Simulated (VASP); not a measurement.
# CdIn (P-6m2) in VASP: further runs

CdIn is run at these levels: PBEsol; tasks: single point.

Program: VASP 6.6.1. These are calculated values, not measurements. Logs are shortened: lines on timing, memory, paths and dates and some standing lists are left out, and cuts for length are marked.

### 1 The cell of the first run

It takes space group P-6m2 (No. 187, hexagonal). The conventional cell has a = 3.316 Å, b = 3.316 Å, c = 4.972 Å, α = 90.00°, β = 90.00°, γ = 120.00°. Within 4.1 Å of Cd (site symmetry -6m2) lie 6 In at 3.14 Å and 6 Cd at 3.32 Å. Within 4.1 Å of In (site symmetry -6m2) lie 6 Cd at 3.14 Å and 6 In at 3.32 Å.

### 2 Single point, PBEsol (23.68 Å³/atom)

Input file INCAR:

```
SYSTEM = CdIn
  PREC = Accurate
  ENCUT = 520
  EDIFF = 1E-7
  ISMEAR = 0
  SIGMA = 0.15
  LREAL = .False.
  LASPH = .True.
  NELM = 60
  ALGO = Fast
  ISIF = 2
  LWAVE = .False.
  LCHARG = .False.
  GGA = PS
  NBANDS = 20
```

Input file KPOINTS:

```
Automatic mesh
0
Gamma
  18 18 10
  0 0 0
```

Input file POSCAR:

```
CdIn
1.0
    3.3164096864      0.0000000000      0.0000000000
   -1.6582048432      2.8720950378      0.0000000000
    0.0000000000      0.0000000000      4.9716297609
Cd In
1 1
Direct
    0.0000000000      0.0000000000      0.5000000000
    0.6666666667      0.3333333333      0.0000000000
```

Potentials or basis: VASP PAW PBE potentials, release 64 (Cd, In_d).

Command:

```bash
$ cat potpaw_PBE.64/Cd/POTCAR potpaw_PBE.64/In_d/POTCAR > POTCAR
$ mpirun -np 1 vasp_std > vasp.out
```

OUTCAR:

```text
SYSTEM = CdIn
   PREC = Accurate
   ENCUT = 520
   EDIFF = 1E-7
   ISMEAR = 0
   LREAL = .False.
   LASPH = .True.
   NELM = 60
   ISIF = 2
   GGA = PS

 ion  position               nearest neighbor table
   1  0.000  0.000  0.500-   2 3.14   2 3.14   2 3.14   2 3.14   2 3.14   2 3.14
   2  0.667  0.333  0.000-   1 3.14   1 3.14   1 3.14   1 3.14   1 3.14   1 3.14

  LATTYP: Found a hexagonal cell.
 ALAT       =     3.3164096864
 C/A-ratio  =     1.4991000000

  Lattice vectors:

 A1 = (   3.3164096864,   0.0000000000,   0.0000000000)
 A2 = (  -1.6582048432,   2.8720950378,   0.0000000000)
 A3 = (   0.0000000000,   0.0000000000,   4.9716297609)

Analysis of symmetry for initial positions (statically):
=====================================================================
 Subroutine PRICEL returns:
 Original cell was already a primitive cell.

 Routine SETGRP: Setting up the symmetry group for a
 hexagonal supercell.

 Subroutine GETGRP returns: Found 12 space group operations
 (whereof 12 operations were pure point group operations)
 out of a pool of 24 trial point group operations.

The static configuration has the point symmetry D_3h.

Analysis of symmetry for dynamics (positions and initial velocities):
=====================================================================
 Subroutine PRICEL returns:
 Original cell was already a primitive cell.

 Routine SETGRP: Setting up the symmetry group for a
 hexagonal supercell.

 Subroutine GETGRP returns: Found 12 space group operations
 (whereof 12 operations were pure point group operations)
 out of a pool of 24 trial point group operations.

The dynamic configuration has the point symmetry D_3h.

 Subroutine INISYM returns: Found 12 space group operations
 (whereof 12 operations are pure point group operations),
 and found     1 'primitive' translations

----------------------------------------------------------------------------------------

                                     Primitive cell

  volume of cell :      47.3550

  direct lattice vectors                    reciprocal lattice vectors
     3.316409686  0.000000000  0.000000000     0.301530901  0.174088947  0.000000000
    -1.658204843  2.872095038  0.000000000     0.000000000  0.348177893  0.000000000
     0.000000000  0.000000000  4.971629761     0.000000000  0.000000000  0.201141285

  length of vectors
     3.316409686  3.316409686  4.971629761     0.348177893  0.348177893  0.201141285

  position of ions in fractional coordinates (direct lattice)
     0.000000000  0.000000000  0.500000000
[... 77 lines left out ...]
   NELM   =     60;   NELMIN=  2; NELMDL= -5     # of ELM steps
   EDIFF  = 0.1E-06   stopping-criterion for ELM
   LREAL  =      F    real-space projection
   EDIFFG = 0.1E-05   stopping-criterion for IOM
   NSW    =      0    number of steps for IOM
   IBRION =     -1    ionic relax: 0-MD 1-quasi-New 2-CG
   NFREE  =      0    steps in history (QN), initial steepest desc. (CG)
   ISIF   =      2    stress and relaxation
   ISYM   =      2    0-nonsym 1-usesym 2-fastsym
   POTIM  = 0.5000    time-step for ionic-motion
   TEBEG  =    0.0;   TEEND  =   0.0 temperature during run
   PSTRESS=    0.0 pullay stress
   NELECT =      25.0000    total number of electrons
   NUPDOWN=      -1.0000    fix difference up-down
   EMIN   =  10.00;   EMAX   =-10.00  energy-range for DOS
   EFERMI =   0.00;   METHOD = LEGACY
   ISMEAR =     0;   SIGMA  =   0.15  broadening in eV -4-tet -1-fermi 0-gaus
   EFERMI_NEDOS =   21; number of points for ismear=-14 and -15
   IALGO  =     68    algorithm
   IMIX   =      4    mixing-type and parameters
     AMIX     =   0.40;   BMIX     =  1.00
     AMIX_MAG =   1.60;   BMIX_MAG =  1.00
  volume/ion in A,a.u.               =      23.68       159.78
  Fermi-wavevector in a.u.,A,eV,Ry     =   1.323121  2.500336 23.819030  1.750649
  Thomas-Fermi vector in A             =   2.452752
   LORBIT       =      0    0 simple, 1 ext, 2 COOP (PROOUT), +10 PAW based schemes
   GGA     = PS    functional components
   LHFCALC =     F    Hartree Fock is set to
   AEXX    =    0.0000 exact exchange contribution
   IVDW    =     0    specifies the selected vdW correction
   LEPSILON=     F    determine dielectric tensor
   LRPA    =     F    only Hartree local field effects (RPA)
 non-spin polarized calculation
 RMM-DIIS sequential band-by-band and
 Gauss-broadening in eV      SIGMA  =   0.15
  energy-cutoff  :      520.00
  volume of cell :       47.35
 maximum number of plane-waves:      1303
 NGX is ok and might be reduce to    28
   NGX = 13   NGY = 13   NGZ = 19

 number of electron      25.0000004 magnetization

 Free energy of the ion-electron system (eV)
  ---------------------------------------------------
  ext. energy  EPLUGINS =         0.00000000
  ---------------------------------------------------
  free energy    TOTEN  =        -4.07046515 eV

  energy without entropy =       -4.05999731  energy(sigma->0) =       -4.06523123

 E-fermi :   5.3804     XC(G=0): -10.8111

 val. band max:        5.3598533467   @ k =   0.3333   0.2222   0.2000
 cond. band min:       5.3831300246   @ k =   0.1667   0.0556   0.1000
 fundamental gap:      0.0232766779
 Fermi energy:         5.3804131792

 k-point     1 :       0.0000    0.0000    0.0000
  band No.  band energies     occupation
      1      -9.3085      2.00000
      2      -9.2346      2.00000
      3      -9.2346      2.00000
      4      -9.0562      2.00000
      5      -9.0562      2.00000
      6      -4.2067      2.00000
[... 541 lines left out ...]
     19      15.1505      0.00000
     20      15.5050      0.00000

 [... further k-points ...]

------------------------ aborting loop because EDIFF is reached ----------------------------------------

  FORCE on cell =-STRESS in cart. coord.  units (eV):
  Direction    XX          YY          ZZ          XY          YZ          ZX
  --------------------------------------------------------------------------------------
  -------------------------------------------------------------------------------------
  Total       -0.0284142     -0.0284142      0.4603314      0.0000000      0.0000000      0.0000000
  in kB       -0.9613467     -0.9613467     15.5745458      0.0000000      0.0000000      0.0000000
  external PRESSURE =       4.5506175 kB  Pullay stress =       0.0000000 kB

 VOLUME and BASIS-vectors are now :
 -----------------------------------------------------------------------------
  energy-cutoff  :      520.00
  volume of cell :       47.35
      direct lattice vectors                 reciprocal lattice vectors
     3.316409686  0.000000000  0.000000000     0.301530901  0.174088947  0.000000000
    -1.658204843  2.872095038  0.000000000     0.000000000  0.348177893  0.000000000
     0.000000000  0.000000000  4.971629761     0.000000000  0.000000000  0.201141285

 POSITION                                       TOTAL-FORCE (eV/Angst)
 -----------------------------------------------------------------------------------
      0.00000      0.00000      2.48581        -0.000000     -0.000000      0.000000
      1.65820      0.95737      0.00000         0.000000      0.000000      0.000000
 -----------------------------------------------------------------------------------
    total drift:                                0.000000     -0.000000      0.000000

  FREE ENERGIE OF THE ION-ELECTRON SYSTEM (eV)
  ---------------------------------------------------
  free  energy   TOTEN  =        -4.0704651493 eV

  energy  without entropy=       -4.0599973065  energy(sigma->0) =       -4.06523123
```

It took 2.9 min on 1 thread of AMD EPYC 9R45 (Zen 5), shared host; peak memory 0.31 GiB.

What came out:

* Free energy: -4.0705 eV
* Pressure: 0.5 GPa
* Band gap on the k mesh: zero (an odd number of electrons rules out a gap without spin polarisation)

Levels at points of the mesh, in eV from the Fermi level:
```csv
k point,band 10,band 11,band 12,band 13,band 14,band 15
"(0.00, 0.00, 0.00)",-8.58,-8.58,-2.63,-1.84,8.81,8.81
"(0.50, 0.00, 0.00)",-8.32,-4.55,-3.70,2.00,2.26,2.71
"(0.00, 0.00, 0.50)",-8.59,-8.29,-6.98,6.12,6.19,9.47
"(0.50, 0.00, 0.50)",-8.32,-3.46,-2.47,-2.21,-1.13,5.78
```

Caveat: the PAW data sets were made with another functional, which shifts forces and pressure a little; spin-orbit coupling is left out, which moves the levels of the heavy elements.

### 3 Single point, PBEsol (25.10 Å³/atom)

This run uses another cell than the first one, of 25.10 Å³/atom.

Input file INCAR:

```
  PREC = Accurate
  ENCUT = 520
  EDIFF = 1E-6
  ISMEAR = 0
  SIGMA = 0.15
  LREAL = F
  LASPH = T
  NELM = 80
  ALGO = Fast
  ISIF = 2
  LWAVE = F
  LCHARG = T
  GGA = PS
  LELF = T
  LVHAR = T
  NBANDS = 20
```

Input file KPOINTS:

```
Automatic mesh
0
Gamma
  18 18 10
```

Input file POSCAR:

```
CdIn
1.0
    3.2804136745      0.0000000000      0.0000000000
   -1.6402068372      2.8409215770      0.0000000000
    0.0000000000      0.0000000000      5.3861848220
Cd In
1 1
Direct
    0.0000000000      0.0000000000      0.5000000000
    0.6666666667      0.3333333333      0.0000000000
```

Potentials or basis: VASP PAW PBE potentials, release 64 (Cd, In_d).

Command:

```bash
$ cat potpaw_PBE.64/Cd/POTCAR potpaw_PBE.64/In_d/POTCAR > POTCAR
$ mpirun -np 1 vasp_std > vasp.out
```

It took 2 min on 1 thread of AMD EPYC 9R45 (Zen 5), shared host; peak memory 0.3 GiB.

The run converged. Its results:

| Item | Value |
| --- | --- |
| Free energy | -4.0636 eV |
| Pressure | -2.3 GPa |
| Band gap on the k mesh | zero (an odd number of electrons rules out a gap without spin polarisation) |

Levels at points of the mesh, in eV from the Fermi level:
```
           k point  band 10  band 11  band 12  band 13  band 14  band 15
(0.00, 0.00, 0.00)    -8.40    -8.40    -2.89    -2.79     9.57     9.57
(0.50, 0.00, 0.00)    -8.15    -4.07    -3.27     1.55     1.86     1.93
(0.00, 0.00, 0.50)    -8.40    -8.15    -6.73     4.25     4.39    10.01
(0.50, 0.00, 0.50)    -8.15    -3.24    -2.42    -1.81    -0.93     6.06
```

Caveat: the PAW data sets were made with another functional, which shifts forces and pressure a little; spin-orbit coupling is left out, which moves the levels of the heavy elements.

### 4 Single point, PBEsol (25.10 Å³/atom)

This run uses another cell than the first one, of 25.10 Å³/atom.

Input file INCAR:

```
SYSTEM = CdIn
ALGO     = Fast           ! electronic algorithm
EDIFF    = 1E-7           ! SCF threshold, eV
ENCUT    = 520            ! plane-wave cutoff, eV
GGA      = PS             ! functional
ISIF     = 2              ! what is computed and relaxed
ISMEAR   = 0              ! smearing method
LASPH    = .True.         ! aspherical terms in the spheres
LCHARG   = .False.        ! write CHGCAR
LREAL    = .False.        ! projectors in reciprocal space
LWAVE    = .False.        ! write WAVECAR
NBANDS   = 20             ! bands
NELM     = 80             ! most SCF steps
PREC     = Accurate       ! precision mode
SIGMA    = 0.15           ! smearing width, eV
```

Input file KPOINTS:

```
k-points
0
Gamma
  18 18 10
  0 0 0
```

Input file POSCAR:

```
CdIn
1.0
    3.0873567394      0.0000000000      0.0000000000
   -1.5436783697      2.6737293668      0.0000000000
    0.0000000000      0.0000000000      6.0808578339
Cd In
1 1
Direct
    0.0000000000      0.0000000000      0.5000000000
    0.6666666667      0.3333333333      0.0000000000
```

Command:

```bash
$ cat potpaw_PBE.64/Cd/POTCAR potpaw_PBE.64/In_d/POTCAR > POTCAR
$ mpirun -np 1 vasp_std > vasp.out
```

Wall time 2.7 min (1 thread of AMD EPYC 9R45 (Zen 5), shared host); peak memory 0.31 GiB.

The run converged. Its results:

```
Free energy            : -4.0268 eV
Pressure               : -1.6 GPa
Band gap on the k mesh : zero (an odd number of electrons rules out a gap without spin polarisation)
```

Stress tensor (GPa, compression positive):
```
-0.56  0.00  0.00
 0.00 -0.56  0.00
 0.00  0.00 -3.84
```

Levels at points of the mesh, in eV from the Fermi level:
```tsv
k point	band 11	band 12	band 13	band 14	band 15	band 16
(0.00, 0.00, 0.00)	-8.36	-4.68	-3.38	7.54	11.28	12.00
(0.50, 0.00, 0.00)	-3.37	-3.01	0.46	1.20	1.87	3.78
(0.00, 0.00, 0.50)	-8.36	-6.94	1.48	1.79	12.21	12.21
(0.50, 0.00, 0.50)	-2.93	-2.59	-1.43	-0.43	5.55	6.21
```

Caveat: the PAW data sets were made with another functional, which shifts forces and pressure a little; spin-orbit coupling is left out, which moves the levels of the heavy elements.

(Part 1 of 2 ends here.)
